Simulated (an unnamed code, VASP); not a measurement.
# Cross-check of In32O49 (start site: O_i (4-fold void)) between VASP and the unnamed code

One calculation is typed for both programs; each brings its own data sets. How far apart do they land? The cell is taken from a series of runs on this material, whose earlier steps may have relaxed, scaled, displaced or heated it; both programs get it as it stands.

Calculated with the unnamed code; plane waves, with VASP 6.6.1 beside it; PBEsol.

## Step 1: The structure

The cell holds 81 atoms: 32 In and 49 O. Its edges and angles: a = 11.607 Å, b = 11.607 Å, c = 11.607 Å, α = 56.7°, β = 56.7°, γ = 56.7°. It derives from In2O3 (In2O3 (R-3c)). Nearest the centre at fractional (0.233, 0.310, 0.176): O81 at 0.82 Å, In3 at 1.83 Å, O34 at 2.16 Å, O33 at 2.16 Å, In1 at 2.47 Å, In12 at 2.53 Å, In6 at 2.62 Å, O35 at 2.81 Å. The cell carries charge −2.

Coordinates:

```xyz
81
Lattice="5.5087 3.1804 9.7090 -5.5087 3.1804 9.7090 0.0000 -6.3609 9.7090" Properties=species:S:1:pos:R:3 pbc="T T T"
In   -0.0020    0.0454    9.3488
In   -0.0016   -0.0227   12.4731
In   -0.0438    0.0496    5.2868
In   -0.0064    0.0051    2.1127
In   -0.0015   -3.1758   14.1831
In   -0.0016   -3.2439   17.3072
In   -0.0116   -3.1843   10.0331
In   -0.0024   -3.1890    6.9295
In   -2.7882    1.5981   14.2050
In   -2.7557    1.5805   17.3298
In   -2.7714    1.6098   10.0890
In   -2.7709    1.5524    6.8588
In   -2.7381   -1.6068   19.0921
In   -2.7799   -1.5746   22.2462
In   -2.7546   -1.5933   14.8922
In   -2.7546   -1.6052   11.7642
In    2.7289    1.5564   14.1190
In    2.7705    1.5885   17.2731
In    2.7923    1.5830   10.0321
In    2.7925    1.5793    6.9156
In    2.7530   -1.5987   19.0359
In    2.7206   -1.6161   22.1608
In    2.7510   -1.6102   14.9040
In    2.7510   -1.5885   11.7522
In    0.0333    3.1691   19.0466
In   -0.0034    3.1713   22.1743
In   -0.0063    3.1571   14.8352
In   -0.0436    3.1129   11.6614
In   -0.0033   -0.0091   23.9003
In    0.0334   -0.0069   27.0280
In   -0.0023   -0.0096   19.7270
In   -0.0117   -0.0145   16.6233
O    -2.0741   -0.2455    5.8797
O     0.9712    1.8319    5.8901
O     1.0970   -1.5757    6.0737
O     1.9758    0.1713    8.4983
O    -0.8239    2.1868    9.3476
O    -0.8258   -1.8003    8.4957
O    -1.9557   -3.3761   10.9056
O     0.8079   -1.4285   10.8950
O     1.0865   -4.7614   10.9206
O     1.9288   -2.9720   13.3023
O    -1.1313   -1.5992   13.3282
O    -0.8602   -4.9448   13.3593
O    -4.7028    1.4180   10.9108
O    -2.0736    3.4076   11.0675
O    -1.6383   -0.0178   10.9003
O    -0.8602    1.7461   13.2974
O    -3.9210    3.1850   13.3786
O    -3.5763   -0.1825   13.3304
O    -4.6832   -1.7715   15.7606
O    -1.9558    0.1775   15.7511
O    -1.6382   -3.1806   15.7562
O    -0.8255   -1.3985   18.1607
O    -3.8622   -0.0246   18.1879
O    -3.5208   -3.3815   18.1742
O     0.9705    1.3307   11.0569
O     3.5823    3.3554   10.9000
O     3.9008   -0.0189   10.8984
O     4.6929    1.7473   13.3242
O     1.5876    3.1577   13.2780
O     1.9288   -0.2265   13.3537
O     0.8079   -1.7699   15.7612
O     3.5786    0.1489   15.7543
O     3.9009   -3.1797   15.7581
O     4.7006   -1.4416   18.1845
O     1.6465    0.0064   18.1776
O     1.9758   -3.3699   18.1584
O    -1.9263    2.9873   15.7568
O     0.8062    4.9246   15.7458
O     1.0864    1.5624   15.7359
O     1.9879    3.3632   18.1913
O    -1.0772    4.7616   18.1828
O    -0.8081    1.4233   18.1811
O    -1.9301   -0.1672   20.6110
O     0.8255    1.7534   20.6049
O     1.0971   -1.6227   20.5830
O     1.9324    0.1644   23.0351
O    -1.1189    1.5810   23.0372
O    -0.8160   -1.7656   23.0415
O    -0.8226    0.9752    7.5984
```

## Step 2: unnamed code: single point, PBEsol

The unnamed code runs on its PAW soft_1 files.

With cell and atoms fixed, the geometry can't cause a difference; cores, projectors, grids and the points listed under the comparison can.

The input, input.yaml:

```yaml
crystal:
  checkpoint: "../qm2_M2.relax.run"
  host: checkpoint
total_charge: -2
basis:
  ecutwfc: 420
  xc_grid: 2
hamiltonian:
  xc: pbesol
  pseudopotentials: { kind: paw, paw: { folder: soft_1 }, xc_functional: pbe }
kpoints:
  mp_grid: { grid: [1, 1, 1], shift: [0.25, 0.25, 0.25] }
magnetization:
  spin_polarized: true
  initial_magnetization: 2
  spin_locking: { lock_magnetization: hard }
scf:
  occupations: { method: fermi_dirac, width: 0.01 }
  max_iter: 100
output:
  forces: true
  eigenvalues: true
  charged_corrections:
    epsilon: [5.22, 5.22, 4.98]
    static_epsilon: [12.14, 12.14, 15.15]
    defect_position: [0.232823, 0.310221, 0.176441]
  eigenstates: { localisation: true }
  populations: true
  efg: {}
  band_densities: [{ bands: [v1, v1] }, { bands: [c1, c1] }]
  write_density: true
  write_potential: true
  volumetric_format: npy
checkpoint:
  write: "../qm2_M2.pbesol.run"
  compress: false
  write_wavefunctions: false
  write_every: 100000
```

Run with:

```console
$ dft run input.yaml --threads 10 --pin off --max-ram 37683MiB --backend cuda --events-out ev --progress --plain --runs-dir out
```

Numbers of over 12 decimals in the logs are rounded to 6 here.

What it wrote:

```text
crystal.checkpoint: the structure is that of <dir>, a `relax` run, at its step 19: its result, under r2scan at a charge of -2 e; 81 atoms read, 2 with a starting moment; this deck's functional is pbesol; this run starts in the magnetic order that was found there; no density is read with it (checkpoint.read); crystal.structure_sha256 for this input is
In: output.efg is read without spin–orbit coupling, which moves field gradients at and beside such atoms by some per cent and up to a factor of two; PAW files take it under magnetization.noncollinear and magnetization.spin_orbit
Engine: dft, x86_64-unknown-linux-gnu
Pseudopotentials: kind: paw
Pseudopotential: In, paw, valence charge 13, recommended cutoff 420 eV (normal), soft_1/In.paw
Pseudopotential: O, paw, valence charge 6, recommended cutoff 420 eV (normal), soft_1/O.paw
Functional definition: PBEsol
  exchange = pbesol_x
  correlation = pbesol_c
device memory: the entry about to start is reckoned to put 8.5 GiB on a device that reports 78.6 GiB free
GPU FFT provider: cuFFT
GPU libraries: cuBLAS 13.8.2, cuFFT 12.4.0, cuSOLVER 12.3.4
Crystal: 81 atoms, lattice volume = 1020.616 Å³
Basis set: ecut = 420 eV, 20049 PW (Γ), exchange–correlation on 160×160×160 points (8 copies of the dense FFT grid, shifted against one another)
Bands: 438, of which v1, the nominal top of the filled ones, is band 356 counted from 1 (355 counted from 0)
Symmetry: 1 space group operations
Space group: P1 (ITA 1), of the structure as read, at distance tolerance 1.0e-4 Å
Magnetic group: BNS 1.1 (UNI 1), of the structure as read, at distance tolerance 1.0e-4 Å
k-points: 1
Non-local potential: In, projectors of the file, l = 0: 2, l = 1: 2, l = 2: 2, l = 3: 1
Non-local potential: O, projectors of the file, l = 0: 2, l = 1: 2, l = 2: 1
PAW form: soft (Blöchl's): semilocal exchange-correlation on the pseudo side does not see the compensation charge
PAW frozen core: In, regenerated for the run's functional, and the local potential with it (the file was generated under x = pbe(κ = 0.804, μ = 0.219515), c = pbe(β = 0.066725))
PAW frozen core: O, regenerated for the run's functional, and the local potential with it (the file was generated under x = pbe(κ = 0.804, μ = 0.219515), c = pbe(β = 0.066725))
PAW one-centre angular grid: In, 590 points (default); XC on 64 Gauss nodes
PAW one-centre angular grid: O, 110 points (default); XC on 64 Gauss nodes
Initial density: superposition of atomic densities (chi_scale 0.1, normalization cell, long waves kept (reshape's long-wave potential 0.14 eV rms))
Starting moments: Σ|m| = 2 μB on 2 of 81 sites
Initial wavefunctions: pseudopotential atomic-orbital guess
GPU buffer pool allocated for 512000 grid points (all kernels)
GPU transforms: local potential and band sums: pruned to the plane-wave sphere, on 80×80×80
Functional: x = pbesol(κ = 0.804, μ = 0.123457), c = pbesol(β = 0.046)
SCF iter   1: F=—  HF=-204282.563840 eV  |F-HF|=—  |Δ(HF+E_count)|=         —  Δρ=3.08e-2 (↑3.08e-2 ↓3.07e-2)  dr2=2.32e1  dr2_m=4.36e-1  M=2.000 μB ∫|m|=2.175 μB  β_m=0.30  ethr=3.10e-3  ⟨swp⟩=6.0  Hψ=3284  notcnv=0  defer=10
preconditioner: auto → Resta (q_TF=auto, 2.569 Å⁻¹)  ε∞=4.5  [insulator: Δε(μ)=0.279 eV  Ē_g=16.567 eV  σ=0.010 eV  W_gap=1.00  n_scr=294 (ndim 8)  ℏωp=31.0 eV  f_vac=0.000  D(μ)=0.00/eV (n_scr^D=0)  ε∞_Penn≈4.5]
spin=Collinear: Resta preconditioning applied to the charge; magnetization (m = ρ↑ − ρ↓) channel mixes plain (no charge-response kernel on spin).
SCF iter   2: F=—  HF=-204279.957208 eV  |F-HF|=—  |Δ(HF+E_count)|=    2.61e0  Δρ=2.19e-2 (↑2.10e-2 ↓2.19e-2)  dr2=1.13e1  dr2_m=2.61e-1  M=2.000 μB ∫|m|=2.147 μB  β_m=0.64  ethr=3.10e-3  ⟨swp⟩=2.0  Hψ=1018  notcnv=0  defer=140
SCF iter   3: F=—  HF=-204277.711185 eV  |F-HF|=—  |Δ(HF+E_count)|=    2.25e0  Δρ=6.41e-3 (↑6.41e-3 ↓5.13e-3)  dr2=1.16e0  dr2_m=7.05e-3  M=2.000 μB ∫|m|=2.108 μB  β_m=0.59  ethr=1.58e-3  ⟨swp⟩=2.0  Hψ=1494  notcnv=0  defer=154
SCF iter   4: F=—  HF=-204277.527101 eV  |F-HF|=—  |Δ(HF+E_count)|=   1.84e-1  Δρ=1.75e-3 (↑1.47e-3 ↓1.75e-3)  dr2=9.08e-2  dr2_m=1.17e-3  M=2.000 μB ∫|m|=2.105 μB  β_m=0.69  ethr=1.64e-4  ⟨swp⟩=3.0  Hψ=1594  notcnv=0  defer=154
SCF iter   5: F=—  HF=-204277.557530 eV  |F-HF|=—  |Δ(HF+E_count)|=   3.04e-2  Δρ=8.64e-4 (↑8.64e-4 ↓8.21e-4)  dr2=2.88e-2  dr2_m=9.99e-5  M=2.000 μB ∫|m|=2.099 μB  β_m=0.70  ethr=1.28e-5  ⟨swp⟩=2.0  Hψ=1442  notcnv=0  defer=154
SCF iter   6: F=—  HF=-204277.563436 eV  |F-HF|=—  |Δ(HF+E_count)|=   5.91e-3  Δρ=3.91e-4 (↑3.64e-4 ↓3.91e-4)  dr2=5.40e-3  dr2_m=2.51e-5  M=2.000 μB ∫|m|=2.097 μB  β_m=0.69  ethr=4.04e-6  ⟨swp⟩=2.0  Hψ=1444  notcnv=0  defer=154
[...]
k-point 0 ↓: bands = [... 352 lower, 8.8893, 9.2058, 9.2771, 10.4418, 10.8025, 12.3397, 13.5083, 13.5328, ... 78 higher]
--- Löwdin populations: 81 sites ---
  site symbol       q [e]    m [muB]
     0     In     11.8849     0.0021
     1     In     11.8849     0.0184
     2     In     11.8843     0.0176
     3     In     11.8883     0.0183
     4      O      6.7037     0.0605
     5      O      6.7183     0.0193
     6      O      6.7206     0.0094
     7      O      6.7238     0.0067
     8      O      6.5817     0.4626
     9      O      6.7248     0.0084
    10     In     11.8849     0.0184
    11     In     11.8849     0.0021
    12     In     11.8892     0.0178
    13     In     11.8894     0.0185
    14      O      6.7254     0.0084
    15      O      6.7223     0.0087
    16      O      6.7255     0.0122
    17      O      6.7199     0.0089
    18      O      6.7230     0.0081
    19      O      6.7232     0.0079
    20     In     11.8876     0.0187
    21     In     11.8870     0.0191
    22     In     11.8904     0.0112
    23     In     11.8904     0.0112
[...]
73     In     11.8892     0.0178
    74      O      6.7267     0.0104
    75      O      6.7242     0.0082
    76      O      6.7206     0.0094
    77      O      6.7256     0.0084
    78      O      6.7271     0.0080
    79      O      6.7256     0.0102
    80      O      6.5819     0.4618
  spilling = 0.003508 (of n_electrons = 712.000000)
--- Band densities, each state counted as filled ---
  window                                       electrons  max residual (eV)  cut levels
  bands: [v1, v1]                    1.000000 + 1.000000             1.0e-4           0
  bands: [c1, c1]                    1.000000 + 1.000000             2.5e-4           0
```

Run time: 7.9 s. Hardware: 1 × NVIDIA H100 80GB HBM3 with 10 threads of AMD EPYC 7R13 (Zen 3), shared host; peak memory 1.6 GiB.

The column dr2 measures how far the density is from self-consistency, as an energy; F and HF (Harris–Foulkes) agree once it is small.

## Step 3: VASP: single point, PBEsol

The same cell, functional, mesh and smearing now go to VASP, with its own data sets.

Lines of VASP's logs that name or quote its potential files are left out.

The input, INCAR:

```
SYSTEM = In32O49
PREC = Accurate
ENCUT = 520
EDIFF = 1E-06
NELM = 200
ISMEAR = -1
SIGMA = 0.01
LREAL = Auto
ALGO = Normal
GGA = PS
NELECT = 712
NBANDS = 416
ISPIN = 2
MAGMOM = 0 0 0.01 0 0 0 0 0 0 0 0 0 0 0.01 0 0 0.01 0 0 0 0 0 0 0 0 0 0 0.01 0 0 0 0 0.06 0.02 0.01 0.01 0.42 0.01 0.01 0.01 0.01 0.01 0.01 0.01 0.01 0.06 0 0.01 0.01 0.01 0.01 0.01 0 0.01 0.01 0.01 0.02 0.01 0.01 0.01 0.01 0.01 0.01 0.01 0.01 0.01 0.01 0.01 0.01 0.01 0.01 0.01 0.01 0.01 0.01 0.01 0.01 0.01 0.01 0.01 0.42
LORBIT = 11
LWAVE = .FALSE.
LCHARG = .FALSE.
ISIF = 2
ISYM = 0
NUPDOWN = 2
LASPH = .TRUE.
GGA_COMPAT = .FALSE.
NCORE = 2
```

The input, POSCAR:

```
In32O49
1.0
    5.5086954831      3.1804468533      9.7089934868
   -5.5086954831      3.1804468533      9.7089934868
    0.0000000000     -6.3608936068      9.7089935195
In O
32 49
Direct
    0.3231640246      0.3235288787      0.3162118492
    0.4268935471      0.4271850980      0.4306142877
    0.1801368732      0.1880826010      0.1763053980
    0.0722170057      0.0733793887      0.0720040012
    0.3203812083      0.3206553291      0.8197843506
    0.4240593626      0.4243517570      0.9341852193
    0.1765437481      0.1786442457      0.6781987503
    0.0705686997      0.0710081622      0.5721407273
    0.3183610955      0.8245085135      0.3202024265
    0.4276740519      0.9279264015      0.4293216751
    0.1791914382      0.6822890798      0.1776562172
    0.0653298645      0.5683263405      0.0727798133
    0.3227534000      0.8197991008      0.8238802732
    0.4289314028      0.9335727050      0.9287984983
    0.1777639673      0.6778152384      0.6782807299
    0.0697583152      0.5697994047      0.5721269865
    0.8139883797      0.3186141609      0.3216186709
    0.9277315814      0.4248063591      0.4265456156
    0.6808231212      0.1739355056      0.1785159272
    0.5736544920      0.0667256807      0.0719061409
    0.8196530360      0.3198927727      0.8211040054
    0.9230798313      0.4292063258      0.9302169756
    0.6770086071      0.1776126787      0.6804471092
    0.5699351052      0.0705415575      0.5699656834
    0.8230104231      0.8169687729      0.3217686637
    0.9271769212      0.9277900687      0.4289251088
    0.6742005993      0.6753486758      0.1784389565
    0.5595320018      0.5674554618      0.0741097833
    0.8197768852      0.8203841231      0.8215081905
    0.9306041810      0.9245442814      0.9286572167
    0.6765589702      0.6769832939      0.6782848793
    0.5688994133      0.5710237866      0.5722341241
    0.0007431329      0.3772567998      0.2275914061
    0.3863714071      0.2100692657      0.0102275798
    0.2255192563      0.0263812481      0.3736744675
    0.4800811748      0.1214061261      0.2738139650
    0.3607410817      0.5103014744      0.0917381111
    0.1223851310      0.2722863252      0.4803662183
    0.0199870968      0.3749987855      0.7282576422
    0.3725185170      0.2258640468      0.5237743182
    0.2240394153      0.0267995718      0.8739551934
    0.4760258680      0.1258929668      0.7681834464
    0.2710968250      0.4764717661      0.6252026217
    0.1214579788      0.2776101583      0.9769027293
    0.0220508089      0.8757517110      0.2259753794
    0.3703288109      0.7467591568      0.0228374563
    0.2245946771      0.5220015931      0.3761004112
    0.4699563913      0.6261165987      0.2735272496
    0.2703371372      0.9821168730      0.1255036027
    0.1234996019      0.7727056151      0.4767897617
    0.0231968899      0.8733355888      0.7267693699
    0.3725543618      0.7275988294      0.5221710534
    0.2255756761      0.5229681012      0.8743006898
    0.4752835825      0.6251454664      0.7700730132
    0.2725848717      0.9737019646      0.6270183061
    0.1271930166      0.7663324533      0.9783633714
    0.5374316952      0.3612573737      0.2401369328
    0.8752055473      0.2249048770      0.0225563885
    0.7272397805      0.0191242305      0.3761454972
    0.9749699369      0.1230670528      0.2743166879
    0.7654392911      0.4772412452      0.1249140300
    0.6216637439      0.2715299952      0.4822044421
    0.5216991276      0.3750357597      0.7266216830
    0.8734962604      0.2238751687      0.5252822584
    0.7284511066      0.0203225900      0.8742654387
    0.9754269352      0.1221243662      0.7754051095
    0.7738599406      0.4749736013      0.6234116343
    0.6261636125      0.2674938058      0.9766090464
    0.5226744604      0.8723566007      0.2278801439
    0.8718333000      0.7254853436      0.0244525276
    0.7207336673      0.5235225517      0.3764958324
    0.9812324570      0.6203593705      0.2720634102
    0.7760151726      0.9715537945      0.1252104492
    0.6254389591      0.7721415615      0.4750270634
    0.5236789595      0.8740496533      0.7251522023
    0.8742310837      0.7243694847      0.5236512234
    0.7212041240      0.5220521125      0.8767396577
    0.9748620870      0.6240740563      0.7736212963
    0.7722170961      0.9753318891      0.6252187029
    0.6244786121      0.7726160185      0.9761167743
    0.2373110605      0.3866378896      0.1586691350
```

The input, KPOINTS:

```
Points of the shifted mesh
1
Reciprocal
 0.2500000000  0.2500000000  0.2500000000 1
```

The projector-augmented-wave data sets are In_d and O (PBE family, release 64).

Run with:

```console
$ mpirun -np 8 vasp_std
```

What it wrote:

```text
[banner, memory and clock lines left out]
running    8 mpi-ranks, on    1 nodes
[...]
|                                                                             |
|               ----> ADVICE to this user running VASP <----                  |
|                                                                             |
|     You enforced a specific xc type in the INCAR file but a different       |
|     [... a line on the potential file left out ...]
|     I HOPE YOU KNOW WHAT YOU ARE DOING!                                     |
|                                                                             |

 LDA part: xc-table for (Slater+PW92), standard interpolation
 POSCAR, INCAR and KPOINTS ok, starting setup
[...]
entering main loop
       N       E                     dE             d eps       ncg     rms          rms(c)
DAV:   1     0.136985279726E+05    0.13699E+05   -0.28534E+05  1664   0.247E+03
DAV:   2     0.340263170540E+04   -0.10296E+05   -0.99610E+04  1664   0.766E+02
DAV:   3     0.785364195370E+02   -0.33241E+04   -0.31349E+04  1672   0.355E+02
DAV:   4    -0.509973843694E+03   -0.58851E+03   -0.57406E+03  2272   0.145E+02
DAV:   5    -0.536073735683E+03   -0.26100E+02   -0.25762E+02  2312   0.340E+01BRMIX: very serious problems
 the old and the new charge density differ
 old charge density:   710.00000 new  712.00000
    0.611E+01
DAV:   6    -0.463184133529E+03    0.72890E+02   -0.31946E+02  2416   0.631E+01    0.495E+01
DAV:   7    -0.464536873000E+03   -0.13527E+01   -0.32069E+01  2056   0.112E+01    0.135E+01
DAV:   8    -0.463883110336E+03    0.65376E+00   -0.26004E+00  2584   0.372E+00    0.691E+00
DAV:   9    -0.463588834731E+03    0.29428E+00   -0.48641E-01  2632   0.321E+00    0.241E+00
[...]
DAV:  16    -0.463597971905E+03    0.26022E-05   -0.13764E-05  2304   0.113E-02    0.224E-02
DAV:  17    -0.463597968662E+03    0.32425E-05   -0.45762E-06  1472   0.851E-03    0.695E-03
DAV:  18    -0.463597968592E+03    0.70286E-07   -0.20986E-06  1024   0.700E-03
   1 F= -.46359797E+03 E0= -.46359797E+03  d E =-.777769E-11  mag=     2.0000
```

From OUTCAR (step 3):

```text
  FREE ENERGIE OF THE ION-ELECTRON SYSTEM (eV)
  ---------------------------------------------------
  free  energy   TOTEN  =      -463.5979685922 eV

  energy  without entropy=     -463.5979685922  energy(sigma->0) =     -463.59796859

 magnetization (x)
# of ion       s       p       d       tot
------------------------------------------
    1        0.007  -0.004   0.001   0.003
    2        0.012   0.001   0.000   0.012
    3        0.010   0.000   0.002   0.013
    4        0.012   0.001   0.000   0.012
    5        0.012   0.001   0.000   0.012
    6        0.007  -0.004   0.001   0.003
    7        0.011   0.001   0.000   0.012
    8        0.011   0.001   0.000   0.012
    9        0.012   0.001   0.000   0.013
   10        0.012   0.001   0.000   0.013
   11        0.009  -0.002  -0.000   0.007
   12        0.009  -0.002  -0.000   0.007
   13        0.012   0.000  -0.000   0.012
[...]
--------------------------------------------------
tot          0.570   1.008   0.009   1.587
```

The run ends at a pressure of 5.72 GPa, with forces up to 0.14 eV/Å.

## Step 4: Side by side

Known differences besides the potentials themselves: VASP starts from the moments at which the unnamed code ended; the cutoff is 420 eV in the unnamed code and 520 eV in VASP (PREC = Accurate, projectors in real space); the unnamed code makes its cores anew for this functional, VASP keeps those of its PBE data sets; site moments are counted in spheres of each program's own size. Total energies have different zeros and are not compared.

Compared:

```tsv
quantity	unnamed code	VASP	difference
total moment, fixed by the input (μB)	2.00	2.00	0.00
moment on O37 (μB)	0.42	0.39	+0.03
moment on O81 (μB)	0.42	0.39	+0.03
moment on O46 (μB)	0.06	0.05	0.00
moment on O33 (μB)	0.06	0.05	0.00
```

Forces on 9 of the 81 atoms, those with the largest forces and the largest differences (eV/Å; atoms numbered as in POSCAR):

```tsv
atom	unnamed code x, y, z	VASP x, y, z
In1	-0.014, 0.017, -0.011	-0.007, 0.015, 0.011
In12	0.009, 0.033, 0.032	-0.009, 0.043, 0.030
In14	-0.007, 0.029, 0.043	-0.008, 0.038, 0.042
In17	-0.008, -0.030, -0.044	0.001, -0.039, -0.049
O37	-0.026, 0.022, 0.117	-0.016, 0.030, 0.131
O41	0.051, -0.012, 0.006	0.057, -0.011, 0.008
O60	0.014, 0.035, 0.017	0.015, 0.044, 0.027
O71	0.052, 0.012, -0.006	0.056, 0.015, -0.005
O81	-0.027, -0.023, -0.116	-0.018, -0.035, -0.130
```

The forces differ by 5.0 meV/Å r.m.s., which is 21.4 % of the r.m.s. force of 0.024 eV/Å (both taken over all components). The cell carries a charge of -2 e against a uniform background, so its pressure also hangs on how the neutralising background is counted, and in a defect's cell a gap may be the spacing between its levels.

## Step 5: Summary of results

```json
{"difference in moment on O81 (single point, PBEsol)": "0.035 μB"}
```

The difference in moment on O81 is 0.035 μB (single point, PBEsol). Such differences can come from data sets, numerical settings and the points named under the comparisons, not from the functional's error against experiment.

[Lines on the potential files, build, host, timing and source positions are cut from VASP's logs without a mark.]

[Logs are printed without paths, hosts, clocks, repeated set-up lines and the standing remarks that a program may print on its own settings, such as how far it seeks lower states.]

[Hosts, paths, dates, database ids (printed as entryN), source tags and the programs' standing remarks are cut or masked in the printed files.]

[VASP runs that did not converge can be left out without a line of their own.]
